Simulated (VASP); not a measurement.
# H3CF: structure and properties in VASP, part 6 of 7

Wanted: the relaxed cell of H3CF and its properties. The start is a cell from a database of measured crystal structures.

VASP 6.6.1; r2SCAN; plane waves and PAW (H, C, F).

So far, gap on the k-mesh (eV): step 2 (relaxing cell and atoms (r2SCAN)) 7.68; step 3 (second relaxation) 7.68; step 4 (density, ELF and potential (r2SCAN)) 7.68; step 6 (total and projected DOS (r2SCAN)) 7.70.

### 7. Field gradients at the nuclei (r2SCAN) (continued)

Electric field gradients, by row:

```tsv
atom	Vxx (V/Å²)	Vyy (V/Å²)	Vzz (V/Å²)	asymmetry
H1	-14.99	-12.16	27.15	0.104
H2	-14.99	-12.16	27.15	0.104
H3	-14.99	-12.16	27.15	0.104
H4	-14.99	-12.16	27.15	0.104
H5	-15.16	-12.5	27.66	0.096
H6	-15.16	-12.5	27.66	0.096
H7	-15.16	-12.5	27.66	0.096
H8	-15.16	-12.5	27.66	0.096
H9	-15.03	-12.22	27.25	0.103
H10	-15.03	-12.22	27.25	0.103
H11	-15.03	-12.22	27.25	0.103
H12	-15.03	-12.22	27.25	0.103
C13	-35.42	-33.67	69.09	0.025
C14	-35.42	-33.67	69.09	0.025
C15	-35.42	-33.67	69.09	0.025
C16	-35.42	-33.67	69.09	0.025
F17	-144.6	-141.9	286.5	0.009
F18	-144.6	-141.9	286.5	0.009
F19	-144.6	-141.9	286.5	0.009
F20	-144.6	-141.9	286.5	0.009
```

The largest gradient, 286.47 V/Å², sits on F17 and like sites; the stable nuclei of F have no quadrupole moment in their ground state, so NMR and NQR don't see it.

### 8. Volume scan with r2SCAN

An equation of state needs energies on both sides of the minimum, all on one mesh and cutoff.

Input file INCAR:

```
SYSTEM = H3CF
PREC = Accurate
ENCUT = 520
EDIFF = 1E-06
NELM = 100
ISMEAR = 0
SIGMA = 0.05
LREAL = .FALSE.
ALGO = Normal
METAGGA = R2SCAN
LASPH = .TRUE.
NBANDS = 48
LORBIT = 11
LWAVE = .FALSE.
LCHARG = .FALSE.
KPAR = 8
ISIF = 2
```

Input file POSCAR:

```
H3CF
1.0
    3.8136928218      0.0000000000      0.0017259043
    0.0000000000      7.2362614897      0.0000000000
   -2.5386484265      0.0000000000      6.0588038801
H C F
12 4 4
Direct
    0.1560159620      0.6734266924      0.3526594678
    0.8439840380      0.1734266924      0.1473405322
    0.8439840380      0.3265733076      0.6473405322
    0.1560159620      0.8265733076      0.8526594678
    0.8833037790      0.6010790024      0.0815406642
    0.1166962210      0.1010790024      0.4184593358
    0.1166962210      0.3989209976      0.9184593358
    0.8833037790      0.8989209976      0.5815406642
    0.7271121073      0.5534600383      0.2954204182
    0.2728878927      0.0534600383      0.2045795818
    0.2728878927      0.4465399617      0.7045795818
    0.7271121073      0.9465399617      0.7954204182
    0.8765492596      0.6482246014      0.2337639533
    0.1234507404      0.1482246014      0.2662360467
    0.1234507404      0.3517753986      0.7662360467
    0.8765492596      0.8517753986      0.7337639533
    0.6795929171      0.8151008828      0.1915790638
    0.3204070829      0.3151008828      0.3084209362
    0.3204070829      0.1848991172      0.8084209362
    0.6795929171      0.6848991172      0.6915790638
```

Input file KPOINTS:

```
Automatic mesh
0
Gamma
6 3 4
0 0 0
```

The projector-augmented-wave data sets are H, C and F (PBE family, release 64).

The run is started by

```bash
> mpirun -np 8 vasp_std
```

Output:

```text
[... set-up lines as in an earlier step ...]
 entering main loop
       N       E                     dE             d eps       ncg     rms          rms(c)
DAV:   1     0.241430235336E+03    0.24143E+03   -0.28181E+04  2688   0.107E+03
DAV:   2    -0.106059860542E+03   -0.34749E+03   -0.33502E+03  3312   0.255E+02
DAV:   3    -0.126988197160E+03   -0.20928E+02   -0.20800E+02  3384   0.620E+01
DAV:   4    -0.127185098900E+03   -0.19690E+00   -0.19676E+00  3192   0.688E+00
DAV:   5    -0.127186861129E+03   -0.17622E-02   -0.17621E-02  3256   0.634E-01    0.164E+01
DAV:   6    -0.106447550763E+03    0.20739E+02   -0.40123E+00  2984   0.942E+00    0.977E+00
DAV:   7    -0.105359021806E+03    0.10885E+01   -0.32868E+00  3352   0.821E+00    0.359E+00
DAV:   8    -0.105275566959E+03    0.83455E-01   -0.17031E-01  3096   0.330E+00    0.149E+00
DAV:   9    -0.105287232960E+03   -0.11666E-01   -0.74170E-02  2808   0.161E+00    0.354E-01
DAV:  10    -0.105287914707E+03   -0.68175E-03   -0.50933E-03  3088   0.640E-01    0.129E-01
DAV:  11    -0.105289586179E+03   -0.16715E-02   -0.36099E-03  2792   0.322E-01    0.100E-01
DAV:  12    -0.105289479014E+03    0.10716E-03   -0.49191E-04  3400   0.184E-01    0.166E-02
DAV:  13    -0.105289508135E+03   -0.29121E-04   -0.99746E-05  2888   0.498E-02    0.706E-03
DAV:  14    -0.105289510817E+03   -0.26819E-05   -0.10301E-05  3056   0.233E-02    0.593E-03
DAV:  15    -0.105289510552E+03    0.26500E-06   -0.15078E-06  2304   0.827E-03
   1 F= -.10528951E+03 E0= -.10528951E+03  d E =-.380589E-17
```

The job ended after 2.3 min (8 MPI ranks of AMD EPYC 7R43, shared host; peak memory 3 GiB).

From OUTCAR (step 8):

```text
   ENCUT  =  520.0 eV  38.22 Ry    6.18 a.u.   7.09 13.45 12.21*2*pi/ulx,y,z

   NELECT =      56.0000    total number of electrons

 E-fermi :  -3.4884

 k-point     1 :       0.0000    0.0000    0.0000
  band No.  band energies     occupation
    ...
     24      -4.3817      2.00000
     25      -4.3758      2.00000
     26      -4.0060      2.00000
     27      -3.8697      2.00000
     28      -3.7749      2.00000
     29       4.3350      0.00000
     30       4.4716      0.00000
     31       4.8115      0.00000
     32       6.5007      0.00000
     33       7.5574      0.00000
    ...

  Total        5.5519045      6.9995953      5.1795294      0.0000000      0.0000000      0.3319502
  in kB       53.1891896     67.0585737     49.6217056      0.0000000      0.0000000      3.1801993
  external PRESSURE =      56.6231563 kB  Pullay stress =       0.0000000 kB

 POSITION                                       TOTAL-FORCE (eV/Angst)
 -----------------------------------------------------------------------------------
     -0.30028      4.87309      2.13696         0.595983      0.073559      0.546181
      2.84465      1.25496      0.89416        -0.595983      0.073559     -0.546181
      1.57533      2.36317      3.92357        -0.595983     -0.073559     -0.546181
     -1.56961      5.98130      5.16637         0.595983     -0.073559      0.546181
      3.16165      4.34956      0.49556         0.339044     -0.318345     -0.669204
     -0.61728      0.73143      2.53556        -0.339044     -0.318345      0.669204
     -1.88660      2.88670      5.56497        -0.339044      0.318345      0.669204
      1.89232      6.50483      3.52497         0.339044      0.318345     -0.669204
      2.02301      4.00498      1.79115        -0.496025     -0.568432      0.295088
      0.52135      0.38685      1.23998         0.496025     -0.568432     -0.295088
     -0.74797      3.23128      4.26938         0.496025      0.568432     -0.295088
      0.75369      6.84941      4.82055        -0.496025      0.568432      0.295088
      2.74945      4.69072      1.41784         0.047029     -0.074660      0.015124
     -0.20508      1.07259      1.61329        -0.047029     -0.074660     -0.015124
     -1.47440      2.54554      4.64269        -0.047029      0.074660     -0.015124
      1.48012      6.16367      4.44724         0.047029      0.074660      0.015124
      2.10541      5.89828      1.16191        -0.481343      0.879700     -0.187517
      0.43896      2.28015      1.86921         0.481343      0.879700      0.187517
     -0.83036      1.33798      4.89862         0.481343     -0.879700      0.187517
      0.83608      4.95611      4.19131        -0.481343     -0.879700     -0.187517
 -----------------------------------------------------------------------------------
    total drift:                               -0.000000      0.000000      0.000000

  FREE ENERGIE OF THE ION-ELECTRON SYSTEM (eV)
  ---------------------------------------------------
  free  energy   TOTEN  =      -105.2895105521 eV

  energy  without entropy=     -105.2895105521  energy(sigma->0) =     -105.28951055

[... 3 parts as in an earlier step ...]

[... 13 further parts left out ...]
```

The scan keeps the cell's shape and the fractional positions fixed.

A gap read on the k-mesh alone can miss the band edges.

This step gave:

| Item | Value |
| --- | --- |
| SCF cycles | 15 |
| free energy (TOTEN) | -105.2895 eV |
| Fermi energy | -3.488 eV |
| pressure | 5.662 GPa |
| gap on the k-mesh | 7.845 eV |
| least direct gap on the k-mesh | 7.940 eV |

Force by atom:

```tsv
atom	x (eV/Å)	y (eV/Å)	z (eV/Å)	size
H1	0.60	0.07	0.55	0.81
H2	-0.60	0.07	-0.55	0.81
H3	-0.60	-0.07	-0.55	0.81
H4	0.60	-0.07	0.55	0.81
H5	0.34	-0.32	-0.67	0.81
H6	-0.34	-0.32	0.67	0.81
H7	-0.34	0.32	0.67	0.81
H8	0.34	0.32	-0.67	0.81
H9	-0.50	-0.57	0.30	0.81
H10	0.50	-0.57	-0.30	0.81
H11	0.50	0.57	-0.30	0.81
H12	-0.50	0.57	0.30	0.81
C13	0.05	-0.07	0.02	0.09
C14	-0.05	-0.07	-0.02	0.09
C15	-0.05	0.07	-0.02	0.09
C16	0.05	0.07	0.02	0.09
F17	-0.48	0.88	-0.19	1.02
F18	0.48	0.88	0.19	1.02
F19	0.48	-0.88	0.19	1.02
F20	-0.48	-0.88	-0.19	1.02
```

The pressure here is 5.66 GPa.

### 9. Volume scan with r2SCAN (run 2)

INCAR is that of step 8.

POSCAR: that of step 8 with these lines changed.

```diff
@@ -2,5 +2,5 @@
 1.0
-    3.8136928218      0.0000000000      0.0017259043
-    0.0000000000      7.2362614897      0.0000000000
-   -2.5386484265      0.0000000000      6.0588038801
+    3.8405506984      0.0000000000      0.0017380589
+    0.0000000000      7.2872227567      0.0000000000
+   -2.5565268214      0.0000000000      6.1014729189
 H C F
```

KPOINTS is that of step 8.

The run is started by

```bash
> mpirun -np 8 vasp_std
```

Output:

```text
[... set-up lines as in an earlier step ...]
 entering main loop
       N       E                     dE             d eps       ncg     rms          rms(c)
DAV:   1     0.243722240691E+03    0.24372E+03   -0.28029E+04  2688   0.107E+03
DAV:   2    -0.105349862634E+03   -0.34907E+03   -0.33731E+03  3384   0.253E+02
DAV:   3    -0.126885349637E+03   -0.21535E+02   -0.21404E+02  3376   0.623E+01
DAV:   4    -0.127094981855E+03   -0.20963E+00   -0.20949E+00  3152   0.703E+00
DAV:   5    -0.127096953900E+03   -0.19720E-02   -0.19719E-02  3320   0.664E-01    0.162E+01
DAV:   6    -0.106513656089E+03    0.20583E+02   -0.38380E+00  2936   0.915E+00    0.962E+00
DAV:   7    -0.105468408566E+03    0.10452E+01   -0.32717E+00  3328   0.820E+00    0.355E+00
DAV:   8    -0.105385560352E+03    0.82848E-01   -0.17097E-01  3136   0.331E+00    0.150E+00
DAV:   9    -0.105398058965E+03   -0.12499E-01   -0.79311E-02  2816   0.168E+00    0.367E-01
DAV:  10    -0.105398524433E+03   -0.46547E-03   -0.58277E-03  3104   0.677E-01    0.131E-01
DAV:  11    -0.105400310985E+03   -0.17866E-02   -0.38890E-03  2864   0.332E-01    0.104E-01
DAV:  12    -0.105400195956E+03    0.11503E-03   -0.53133E-04  3400   0.191E-01    0.171E-02
DAV:  13    -0.105400228441E+03   -0.32485E-04   -0.11026E-04  2912   0.512E-02    0.705E-03
DAV:  14    -0.105400231632E+03   -0.31909E-05   -0.10938E-05  3104   0.236E-02    0.650E-03
DAV:  15    -0.105400231243E+03    0.38985E-06   -0.17994E-06  2328   0.923E-03
   1 F= -.10540023E+03 E0= -.10540023E+03  d E =-.254298E-12
```

It took 2.4 min on 8 MPI ranks; peak memory 3.1 GiB.

Parts of OUTCAR (step 9):

```text
   ENCUT  =  520.0 eV  38.22 Ry    6.18 a.u.   7.14 13.55 12.30*2*pi/ulx,y,z

   NELECT =      56.0000    total number of electrons

 E-fermi :  -3.6503

 k-point     1 :       0.0000    0.0000    0.0000
  band No.  band energies     occupation
    ...
     24      -4.4707      2.00000
     25      -4.4646      2.00000
     26      -4.1076      2.00000
     27      -3.9748      2.00000
     28      -3.8838      2.00000
     29       4.1753      0.00000
     30       4.2962      0.00000
     31       4.5879      0.00000
     32       6.3326      0.00000
     33       7.3673      0.00000
    ...

  Total        3.6063677      4.5477220      3.3624497      0.0000000      0.0000000      0.2279712
  in kB       33.8304679     42.6610865     31.5423320      0.0000000      0.0000000      2.1385427
  external PRESSURE =      36.0112955 kB  Pullay stress =       0.0000000 kB

 POSITION                                       TOTAL-FORCE (eV/Angst)
 -----------------------------------------------------------------------------------
     -0.30240      4.90741      2.15201         0.386939      0.048730      0.355682
      2.86468      1.26380      0.90046        -0.386939      0.048730     -0.355682
      1.58642      2.37981      3.95120        -0.386939     -0.048730     -0.355682
     -1.58066      6.02342      5.20275         0.386939     -0.048730      0.355682
      3.18391      4.38020      0.49905         0.219298     -0.204930     -0.435044
     -0.62162      0.73659      2.55342        -0.219298     -0.204930      0.435044
     -1.89989      2.90703      5.60416        -0.219298      0.204930      0.435044
      1.90565      6.55064      3.54979         0.219298      0.204930     -0.435044
      2.03726      4.03319      1.80376        -0.321340     -0.368618      0.192963
      0.52503      0.38958      1.24871         0.321340     -0.368618     -0.192963
     -0.75324      3.25404      4.29945         0.321340      0.368618     -0.192963
      0.75900      6.89765      4.85450        -0.321340      0.368618      0.192963
      2.76881      4.72376      1.42783         0.030198     -0.044240      0.007390
     -0.20652      1.08015      1.62465        -0.030198     -0.044240     -0.007390
     -1.48478      2.56347      4.67538        -0.030198      0.044240     -0.007390
      1.49054      6.20708      4.47856         0.030198      0.044240      0.007390
      2.12023      5.93982      1.17010        -0.308623      0.564913     -0.118253
      0.44205      2.29621      1.88238         0.308623      0.564913      0.118253
     -0.83621      1.34740      4.93312         0.308623     -0.564913      0.118253
      0.84197      4.99101      4.22083        -0.308623     -0.564913     -0.118253
 -----------------------------------------------------------------------------------
    total drift:                               -0.000000     -0.000000      0.000000

  FREE ENERGIE OF THE ION-ELECTRON SYSTEM (eV)
  ---------------------------------------------------
  free  energy   TOTEN  =      -105.4002312426 eV

  energy  without entropy=     -105.4002312426  energy(sigma->0) =     -105.40023124

[... 4 parts as in an earlier step ...]

[... 12 further parts left out ...]
```

This step gave:

```yaml
free_energy_toten: -105.4002 eV
fermi_energy: -3.650 eV
pressure: 3.601 GPa
gap_on_the_k_mesh: 7.788 eV
least_direct_gap_on_the_k_mesh: 7.880 eV
```

Force by atom:

```tsv
atom	x (eV/Å)	y (eV/Å)	z (eV/Å)	size
H1	0.387	0.049	0.356	0.528
H2	-0.387	0.049	-0.356	0.528
H3	-0.387	-0.049	-0.356	0.528
H4	0.387	-0.049	0.356	0.528
H5	0.219	-0.205	-0.435	0.529
H6	-0.219	-0.205	0.435	0.529
H7	-0.219	0.205	0.435	0.529
H8	0.219	0.205	-0.435	0.529
H9	-0.321	-0.369	0.193	0.526
H10	0.321	-0.369	-0.193	0.526
H11	0.321	0.369	-0.193	0.526
H12	-0.321	0.369	0.193	0.526
C13	0.030	-0.044	0.007	0.054
C14	-0.030	-0.044	-0.007	0.054
C15	-0.030	0.044	-0.007	0.054
C16	0.030	0.044	0.007	0.054
F17	-0.309	0.565	-0.118	0.654
F18	0.309	0.565	0.118	0.654
F19	0.309	-0.565	0.118	0.654
F20	-0.309	-0.565	-0.118	0.654
```

The pressure falls from 5.66 to 3.60 GPa.

The run ends at a pressure of 3.60 GPa, with forces up to 0.65 eV/Å.

### 10. Volume scan with r2SCAN (run 3)

INCAR is that of step 9.

POSCAR: that of step 9 with these lines changed.

```diff
@@ -2,5 +2,5 @@
 1.0
-    3.8405506984      0.0000000000      0.0017380589
-    0.0000000000      7.2872227567      0.0000000000
-   -2.5565268214      0.0000000000      6.1014729189
+    3.8670380919      0.0000000000      0.0017500459
+    0.0000000000      7.3374810536      0.0000000000
+   -2.5741585980      0.0000000000      6.1435533722
 H C F
```

KPOINTS is that of step 9.

The run is started by

```bash
> mpirun -np 8 vasp_std
```

Output:

```text
[... set-up lines as in an earlier step ...]
 entering main loop
       N       E                     dE             d eps       ncg     rms          rms(c)
DAV:   1     0.245592301188E+03    0.24559E+03   -0.27907E+04  2688   0.107E+03
DAV:   2    -0.104830504390E+03   -0.35042E+03   -0.33884E+03  3408   0.252E+02
DAV:   3    -0.126762525969E+03   -0.21932E+02   -0.21794E+02  3384   0.625E+01
DAV:   4    -0.126973221095E+03   -0.21070E+00   -0.21055E+00  3152   0.703E+00
[...]
DAV:  13    -0.105467203077E+03   -0.36157E-04   -0.12116E-04  2880   0.527E-02    0.700E-03
DAV:  14    -0.105467206804E+03   -0.37269E-05   -0.11301E-05  3072   0.236E-02    0.697E-03
DAV:  15    -0.105467206294E+03    0.51073E-06   -0.21743E-06  2512   0.101E-02
   1 F= -.10546721E+03 E0= -.10546721E+03  d E =-.189075E-21
```

The job ended after 2.4 min (8 MPI ranks; peak memory 3.2 GiB; 19 min of CPU time).

OUTCAR, selected parts (step 10):

```text
  Total        1.7526778      2.2218443      1.6256521      0.0000000      0.0000000      0.1329910
  in kB       16.1059094     20.4172282     14.9386301      0.0000000      0.0000000      1.2220958
  external PRESSURE =      17.1539225 kB  Pullay stress =       0.0000000 kB

 POSITION                                       TOTAL-FORCE (eV/Angst)
 -----------------------------------------------------------------------------------
     -0.30448      4.94126      2.16686         0.188843      0.025227      0.175108
      2.88444      1.27252      0.90667        -0.188843      0.025227     -0.175108
      1.59736      2.39623      3.97845        -0.188843     -0.025227     -0.175108
     -1.59156      6.06497      5.23863         0.188843     -0.025227      0.175108
      3.20587      4.41041      0.50250         0.105832     -0.097475     -0.213178
     -0.62591      0.74167      2.57103        -0.105832     -0.097475      0.213178
     -1.91299      2.92708      5.64281        -0.105832      0.097475      0.213178
      1.91879      6.59582      3.57427         0.105832      0.097475     -0.213178
      2.05131      4.06100      1.81620        -0.155746     -0.179267      0.096276
      0.52865      0.39226      1.25732         0.155746     -0.179267     -0.096276
     -0.75843      3.27648      4.32910         0.155746      0.179267     -0.096276
      0.76423      6.94522      4.88798        -0.155746      0.179267      0.096276
      2.78790      4.75634      1.43768         0.016847     -0.020208      0.001236
     -0.20795      1.08760      1.63585        -0.016847     -0.020208     -0.001236
[...]
-----------------------------------------------------------------------------------
    total drift:                               -0.000000      0.000000      0.000000

  FREE ENERGIE OF THE ION-ELECTRON SYSTEM (eV)
  ---------------------------------------------------
  free  energy   TOTEN  =      -105.4672062936 eV

  energy  without entropy=     -105.4672062936  energy(sigma->0) =     -105.46720629

[... 1 part as in an earlier step ...]

[... 2 further parts left out ...]
[key lines of the parts left out:]
E-fermi :  -3.6609
```

The pressure falls from 3.60 to 1.72 GPa.

The run ends at a pressure of 1.72 GPa, with forces up to 0.32 eV/Å.

### 11. Volume scan with r2SCAN (run 4)

INCAR is that of step 10.

POSCAR: that of step 10 with these lines changed.

```diff
@@ -2,5 +2,5 @@
 1.0
-    3.8670380919      0.0000000000      0.0017500459
-    0.0000000000      7.3374810536      0.0000000000
-   -2.5741585980      0.0000000000      6.1435533722
+    3.8931675203      0.0000000000      0.0017618709
+    0.0000000000      7.3870601322      0.0000000000
+   -2.5915520891      0.0000000000      6.1850651272
 H C F
```

KPOINTS is that of step 10.

The run is started by

```bash
> mpirun -np 8 vasp_std
```

Output:

```text
[... set-up lines as in an earlier step ...]
 entering main loop
       N       E                     dE             d eps       ncg     rms          rms(c)
[... 15 cycles as in an earlier step ...]
   1 F= -.10549367E+03 E0= -.10549367E+03  d E =-.731371E-16
```

It took 2.4 min on 8 MPI ranks; peak memory 3.2 GiB; 19 min of CPU time.

From OUTCAR (step 11):

```text
[... 6 parts as in an earlier step ...]

[... 1 further part left out ...]
[key lines of the parts left out:]
E-fermi :  -3.8133
```

The pressure falls from 1.72 to -0.01 GPa.

The run ends at a pressure of -0.01 GPa, with forces up to 0.0078 eV/Å.

(Continued in part 7 of 7.)

[Lines on the potential files, build, host, timing and source positions are cut from VASP's logs without a mark.]

[Logs are printed without paths, hosts, clocks, repeated set-up lines and the standing remarks that a program may print on its own settings, such as how far it seeks lower states.]

[Hosts, paths, dates, database ids (printed as entryN), source tags and the programs' standing remarks are cut or masked in the printed files.]

[A measured line is paired with the nearest computed mode of its activity, which favours agreement.]

[In band tables of VASP the shares of atoms and orbitals are scaled to a sum of 1 inside the atoms' spheres.]
